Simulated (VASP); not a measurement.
# GaIr (P4/mmm) in VASP: a series of runs

The runs below take GaIr through single point, with r2SCAN.

Program: VASP 6.6.1. These are calculated values, not measurements. Logs are shortened: lines on timing, memory, paths and dates and some standing lists are left out, and cuts for length are marked.

### Step 1. The cell of the first run

The structure is tetragonal, space group P4/mmm (No. 123). The conventional cell has a = 2.764 Å, b = 2.764 Å, c = 2.884 Å, α = 90.00°, β = 90.00°, γ = 90.00°. Within 3.2 Å of Ga (site symmetry 4/mmm) lie 8 Ir at 2.43 Å and 6 Ga at 2.76 to 2.88 Å. Ir (site symmetry 4/mmm) has 8 Ga at 2.43 Å and 6 Ir at 2.76 to 2.88 Å within 3.2 Å.

### Step 2. Single point, r2SCAN (strain -0.080 along x and y, -0.040 along z)

POSCAR

```
GaIr
1.0
    2.7636800000      0.0000000000      0.0000000000
    0.0000000000      2.7636800000      0.0000000000
    0.0000000000      0.0000000000      2.8838400000
Ga Ir
1 1
Direct
    0.0000000000      0.0000000000      0.0000000000
    0.5000000000      0.5000000000      0.5000000000
```

INCAR.step1

```
SYSTEM = GaIr
  PREC = Accurate
  ENCUT = 520
  ISMEAR = 0
  SIGMA = 0.15
  LREAL = .FALSE.
  LASPH = .TRUE.
  NELM = 60
  NBANDS = 18
  GGA = PE
  ALGO = Normal
  EDIFF = 1E-4
  LWAVE = .TRUE.
  LCHARG = .FALSE.
```

INCAR.step2

```
SYSTEM = GaIr
  PREC = Accurate
  ENCUT = 520
  EDIFF = 1E-6
  ISMEAR = 0
  SIGMA = 0.15
  LREAL = .FALSE.
  LASPH = .TRUE.
  NELM = 60
  ALGO = Normal
  ISIF = 2
  LWAVE = .FALSE.
  LCHARG = .FALSE.
  METAGGA = R2SCAN
  LMIXTAU = .TRUE.
  NBANDS = 18
  ISTART = 1
```

KPOINTS

```
regular mesh
0
G
  16 16 16
  0 0 0
```

Potentials or basis: VASP PAW PBE potentials, release 64 (Ga_d, Ir).

Command:

```console
> cat potpaw_PBE.64/Ga_d/POTCAR potpaw_PBE.64/Ir/POTCAR > POTCAR
> cp INCAR.step1 INCAR
> mpirun -np 1 vasp_std > vasp.out
> cp INCAR.step2 INCAR
> mpirun -np 1 vasp_std > vasp.out
```

OUTCAR:

```text
SYSTEM = GaIr
   PREC = Accurate
   ENCUT = 520
   EDIFF = 1E-6
   ISMEAR = 0
   LREAL = .FALSE.
   LASPH = .TRUE.
   NELM = 60
   ISIF = 2
   METAGGA = R2SCAN
   ISTART = 1

 ion  position               nearest neighbor table
   1  0.000  0.000  0.000-   2 2.43   2 2.43   2 2.43   2 2.43   2 2.43   2 2.43   2 2.43   2 2.43

   2  0.500  0.500  0.500-   1 2.43   1 2.43   1 2.43   1 2.43   1 2.43   1 2.43   1 2.43   1 2.43

  LATTYP: Found a simple tetragonal cell.
 ALAT       =     2.7636800000
 C/A-ratio  =     1.0434782609

  Lattice vectors:

 A1 = (   2.7636800000,   0.0000000000,   0.0000000000)
 A2 = (   0.0000000000,   2.7636800000,   0.0000000000)
 A3 = (   0.0000000000,   0.0000000000,   2.8838400000)

Analysis of symmetry for initial positions (statically):
=====================================================================
 Subroutine PRICEL returns:
 Original cell was already a primitive cell.

 Routine SETGRP: Setting up the symmetry group for a
 simple tetragonal supercell.

 Subroutine GETGRP returns: Found 16 space group operations
 (whereof 16 operations were pure point group operations)
 out of a pool of 16 trial point group operations.

The static configuration has the point symmetry D_4h.

Analysis of symmetry for dynamics (positions and initial velocities):
=====================================================================
 Subroutine PRICEL returns:
 Original cell was already a primitive cell.

 Routine SETGRP: Setting up the symmetry group for a
 simple tetragonal supercell.

 Subroutine GETGRP returns: Found 16 space group operations
 (whereof 16 operations were pure point group operations)
 out of a pool of 16 trial point group operations.

The dynamic configuration has the point symmetry D_4h.

 Subroutine INISYM returns: Found 16 space group operations
 (whereof 16 operations are pure point group operations),
 and found     1 'primitive' translations

----------------------------------------------------------------------------------------

                                     Primitive cell

  volume of cell :      22.0266

  direct lattice vectors                    reciprocal lattice vectors
     2.763680000  0.000000000  0.000000000     0.361836392  0.000000000  0.000000000
     0.000000000  2.763680000  0.000000000     0.000000000  0.361836392  0.000000000
     0.000000000  0.000000000  2.883840000     0.000000000  0.000000000  0.346759876

  length of vectors
     2.763680000  2.763680000  2.883840000     0.361836392  0.361836392  0.346759876

  position of ions in fractional coordinates (direct lattice)
     0.000000000  0.000000000  0.000000000
     0.500000000  0.500000000  0.500000000

  ion indices of the primitive-cell ions
   primitive index   ion index
                 1           1
                 2           2

----------------------------------------------------------------------------------------

 KPOINTS: regular mesh

Automatic generation of k-mesh.
 Grid dimensions read from file:
 generate k-points for:   16   16   16

 Generating k-lattice:

  Cartesian coordinates                     Fractional coordinates (reciprocal lattice)
     0.022614775  0.000000000  0.000000000     0.062500000  0.000000000  0.000000000
     0.000000000  0.022614775  0.000000000     0.000000000  0.062500000  0.000000000
     0.000000000  0.000000000  0.021672492     0.000000000  0.000000000  0.062500000

  Length of vectors
     0.022614775  0.022614775  0.021672492

  Shift w.r.t. Gamma in fractional coordinates (k-lattice)
     0.000000000  0.000000000  0.000000000

 Subroutine IBZKPT returns following result:
 ===========================================

 Found    405 irreducible k-points:

 Following reciprocal coordinates:
            Coordinates               Weight
  0.000000  0.000000  0.000000      1.000000
  0.062500  0.000000  0.000000      4.000000
  0.125000  0.000000  0.000000      4.000000
  0.187500  0.000000  0.000000      4.000000
  0.250000  0.000000  0.000000      4.000000
  0.312500  0.000000  0.000000      4.000000
[... 16 lines left out ...]
  0.437500  0.125000  0.000000      8.000000
  0.500000  0.125000  0.000000      4.000000
 [... further k-points ...]
   k-points           NKPTS =    405   k-points in BZ     NKDIM =    405   number of bands    NBANDS=     18
   number of dos      NEDOS =    301   number of ions     NIONS =      2
   total plane-waves  NPLWV =  13824
   dimension x,y,z NGX =    24 NGY =   24 NGZ =   24
   dimension x,y,z NGXF=    48 NGYF=   48 NGZF=   48
   ions per type =               1   1
   NGX,Y,Z   is equivalent  to a cutoff of  14.44, 14.44, 13.84 a.u.
   NGXF,Y,Z  is equivalent  to a cutoff of  28.87, 28.87, 27.67 a.u.
 SYSTEM =  GaIr
   PREC   = accura    normal or accurate (medium, high low for compatibility)
   ISTART =      1    job   : 0-new  1-cont  2-samecut
   ICHARG =      0    charge: 1-file 2-atom 10-const
   ISPIN  =      1    spin polarized calculation?
   LNONCOLLINEAR =      F non collinear calculations
   LSORBIT =      F    spin-orbit coupling
   LASPH  =      T    aspherical Exc in radial PAW
   ENCUT  =  520.0 eV  38.22 Ry    6.18 a.u.   5.14  5.14  5.36*2*pi/ulx,y,z
   NELM   =     60;   NELMIN=  2; NELMDL=  0     # of ELM steps
   EDIFF  = 0.1E-05   stopping-criterion for ELM
   LREAL  =      F    real-space projection
   EDIFFG = 0.1E-04   stopping-criterion for IOM
   NSW    =      0    number of steps for IOM
   IBRION =     -1    ionic relax: 0-MD 1-quasi-New 2-CG
   NFREE  =      0    steps in history (QN), initial steepest desc. (CG)
   ISIF   =      2    stress and relaxation
   ISYM   =      2    0-nonsym 1-usesym 2-fastsym
   POTIM  = 0.5000    time-step for ionic-motion
   TEBEG  =    0.0;   TEEND  =   0.0 temperature during run
   PSTRESS=    0.0 pullay stress
   NELECT =      22.0000    total number of electrons
   NUPDOWN=      -1.0000    fix difference up-down
   EMIN   =  10.00;   EMAX   =-10.00  energy-range for DOS
   EFERMI =   0.00;   METHOD = LEGACY
   ISMEAR =     0;   SIGMA  =   0.15  broadening in eV -4-tet -1-fermi 0-gaus
   EFERMI_NEDOS =   21; number of points for ismear=-14 and -15
   IALGO  =     38    algorithm
   IMIX   =      4    mixing-type and parameters
     AMIX     =   0.40;   BMIX     =  1.00
     AMIX_MAG =   1.60;   BMIX_MAG =  1.00
  volume/ion in A,a.u.               =      11.01        74.32
  Fermi-wavevector in a.u.,A,eV,Ry     =   1.636440  3.092424 36.435543  2.677937
  Thomas-Fermi vector in A             =   2.727746
   LORBIT       =      0    0 simple, 1 ext, 2 COOP (PROOUT), +10 PAW based schemes
   METAGGA = R2SCAN    functional components
   LHFCALC =     F    Hartree Fock is set to
   AEXX    =    0.0000 exact exchange contribution
   IVDW    =     0    specifies the selected vdW correction
   LEPSILON=     F    determine dielectric tensor
   LRPA    =     F    only Hartree local field effects (RPA)
 non-spin polarized calculation
 Gauss-broadening in eV      SIGMA  =   0.15
  energy-cutoff  :      520.00
  volume of cell :       22.03
 maximum number of plane-waves:       615
 NGX is ok and might be reduce to    24
   NGX = 11   NGY = 11   NGZ = 11

 number of electron      21.9999998 magnetization

 Free energy of the ion-electron system (eV)
  ---------------------------------------------------
  ext. energy  EPLUGINS =         0.00000000
  ---------------------------------------------------
  free energy    TOTEN  =       -63.25155154 eV

  energy without entropy =      -63.24467401  energy(sigma->0) =      -63.24811278

 E-fermi :  13.6982     XC(G=0): -16.4179

 val. band max:       13.6689350559   @ k =   0.2500   0.0625   0.5000
 cond. band min:      13.7011194397   @ k =   0.3750   0.0000   0.4375
 fundamental gap:      0.0321843838
 Fermi energy:        13.6982071117

 k-point     1 :       0.0000    0.0000    0.0000
  band No.  band energies     occupation
      1      -3.6426      2.00000
      2      -3.6095      2.00000
      3      -3.0945      2.00000
      4      -3.0945      2.00000
      5      -3.0482      2.00000
      6      -2.5294      2.00000
[... 10 lines left out ...]
     17      28.6832      0.00000
     18      32.4375      0.00000

 k-point     2 :       0.0625    0.0000    0.0000
  band No.  band energies     occupation
      1      -3.6273      2.00000
      2      -3.5967      2.00000
      3      -3.0979      2.00000
      4      -3.0914      2.00000
      5      -3.0519      2.00000
      6      -2.4261      2.00000
[... 10 lines left out ...]
     17      29.0312      0.00000
     18      32.5553      0.00000

 k-point     3 :       0.1250    0.0000    0.0000
  band No.  band energies     occupation
      1      -3.5960      2.00000
      2      -3.5485      2.00000
      3      -3.1075      2.00000
      4      -3.0827      2.00000
      5      -3.0626      2.00000
      6      -2.1198      2.00000
[... 10 lines left out ...]
     17      30.6362      0.00000
     18      32.8466      0.00000

 k-point     4 :       0.1875    0.0000    0.0000
  band No.  band energies     occupation
      1      -3.5602      2.00000
      2      -3.4669      2.00000
      3      -3.1217      2.00000
      4      -3.0784      2.00000
      5      -3.0697      2.00000
      6      -1.6215      2.00000
[... 10 lines left out ...]
     17      32.9560      0.00000
     18      33.0573      0.00000

 k-point     5 :       0.2500    0.0000    0.0000
  band No.  band energies     occupation
      1      -3.5204      2.00000
      2      -3.3700      2.00000
      3      -3.1380      2.00000
      4      -3.0968      2.00000
      5      -3.0542      2.00000
      6      -0.9493      2.00000
[... 10 lines left out ...]
     17      32.6817      0.00000
     18      33.9586      0.00000

 k-point     6 :       0.3125    0.0000    0.0000
  band No.  band energies     occupation
      1      -3.4810      2.00000
      2      -3.2744      2.00000
      3      -3.1540      2.00000
      4      -3.1149      2.00000
      5      -3.0387      2.00000
      6      -0.1277      2.00000
[... 10 lines left out ...]
     17      31.5505      0.00000
     18      32.7650      0.00000

 k-point     7 :       0.3750    0.0000    0.0000
  band No.  band energies     occupation
      1      -3.4476      2.00000
      2      -3.1946      2.00000
      3      -3.1673      2.00000
      4      -3.1300      2.00000
      5      -3.0255      2.00000
      6       0.8085      2.00000
[... 10 lines left out ...]
     17      30.0463      0.00000
     18      31.1911      0.00000

 k-point     8 :       0.4375    0.0000    0.0000
  band No.  band energies     occupation
      1      -3.4252      2.00000
      2      -3.1760      2.00000
      3      -3.1419      2.00000
      4      -3.1399      2.00000
      5      -3.0167      2.00000
      6       1.7836      2.00000
[... 10 lines left out ...]
     17      28.4696      0.00000
     18      29.5353      0.00000
[... 229 lines left out ...]
     17      32.2269      0.00000
     18      33.6431      0.00000

 k-point    20 :       0.2500    0.1250    0.0000
  band No.  band energies     occupation
      1      -3.4651      2.00000
      2      -3.3388      2.00000
      3      -3.1690      2.00000
      4      -3.1644      2.00000
      5      -3.0635      2.00000
      6      -0.5339      2.00000
[... 10 lines left out ...]
     17      31.9830      0.00000
     18      32.9349      0.00000

 k-point    21 :       0.3125    0.1250    0.0000
  band No.  band energies     occupation
      1      -3.4325      2.00000
      2      -3.2454      2.00000
      3      -3.1921      2.00000
      4      -3.1847      2.00000
      5      -3.0639      2.00000
      6       0.2726      2.00000
[... 10 lines left out ...]
     17      30.1296      0.00000
     18      31.4777      0.00000

 k-point    22 :       0.3750    0.1250    0.0000
  band No.  band energies     occupation
      1      -3.4047      2.00000
      2      -3.2146      2.00000
      3      -3.1964      2.00000
      4      -3.1674      2.00000
      5      -3.0659      2.00000
      6       1.1932      2.00000
[... 10 lines left out ...]
     17      29.9061      0.00000
     18      29.9350      0.00000

 k-point    23 :       0.4375    0.1250    0.0000
  band No.  band energies     occupation
      1      -3.3859      2.00000
      2      -3.2286      2.00000
      3      -3.2036      2.00000
      4      -3.1167      2.00000
      5      -3.0678      2.00000
      6       2.1833      2.00000
[... 10 lines left out ...]
     17      28.3589      0.00000
     18      30.2850      0.00000

 k-point    24 :       0.5000    0.1250    0.0000
  band No.  band energies     occupation
      1      -3.3793      2.00000
      2      -3.2335      2.00000
      3      -3.2059      2.00000
      4      -3.0991      2.00000
      5      -3.0687      2.00000
      6       2.9424      2.00000
[... 10 lines left out ...]
     17      27.0581      0.00000
     18      30.4975      0.00000

 [... further k-points ...]
[... 5 lines left out ...]
  --------------------------------------------------------------------------------------
  -------------------------------------------------------------------------------------
  Total       14.0585288     14.0585288     13.7365501      0.0000000      0.0000000      0.0000000
  in kB     1022.5952853   1022.5952853    999.1750608      0.0000000      0.0000000      0.0000000
  external PRESSURE =    1014.7885438 kB  Pullay stress =       0.0000000 kB

 VOLUME and BASIS-vectors are now :
 -----------------------------------------------------------------------------
  energy-cutoff  :      520.00
  volume of cell :       22.03
      direct lattice vectors                 reciprocal lattice vectors
     2.763680000  0.000000000  0.000000000     0.361836392  0.000000000  0.000000000
     0.000000000  2.763680000  0.000000000     0.000000000  0.361836392  0.000000000
     0.000000000  0.000000000  2.883840000     0.000000000  0.000000000  0.346759876

 POSITION                                       TOTAL-FORCE (eV/Angst)
 -----------------------------------------------------------------------------------
      0.00000      0.00000      0.00000         0.000000      0.000000      0.000000
      1.38184      1.38184      1.44192         0.000000      0.000000      0.000000
 -----------------------------------------------------------------------------------
    total drift:                                0.000000      0.000000      0.000000

  FREE ENERGIE OF THE ION-ELECTRON SYSTEM (eV)
  ---------------------------------------------------
  free  energy   TOTEN  =       -63.2515515406 eV

  energy  without entropy=      -63.2446740150  energy(sigma->0) =      -63.24811278
```

It took 13 min on 1 thread of AMD EPYC 9755, shared host; peak memory 0.26 GiB.

Results:

| Quantity | Value |
| --- | --- |
| Free energy | -63.2516 eV |
| Pressure | 101.5 GPa |
| Band gap on the k mesh | zero (bands 11 and 12 overlap by 1.37 eV) |

Stress tensor (GPa, compression positive):
```
102.26   0.00   0.00
  0.00 102.26   0.00
  0.00   0.00  99.92
```

Caveat: the cell differs from its parent crystal (strain -0.080 along x and y, -0.040 along z); the cell stands under pressure; the PAW data sets were made with another functional, which shifts forces and pressure a little; spin-orbit coupling is left out, which moves the levels of the heavy elements.

(Continued in part 2 of 2.)

The gap in the log of VASP goes by the Fermi energy; the results here count the filled bands.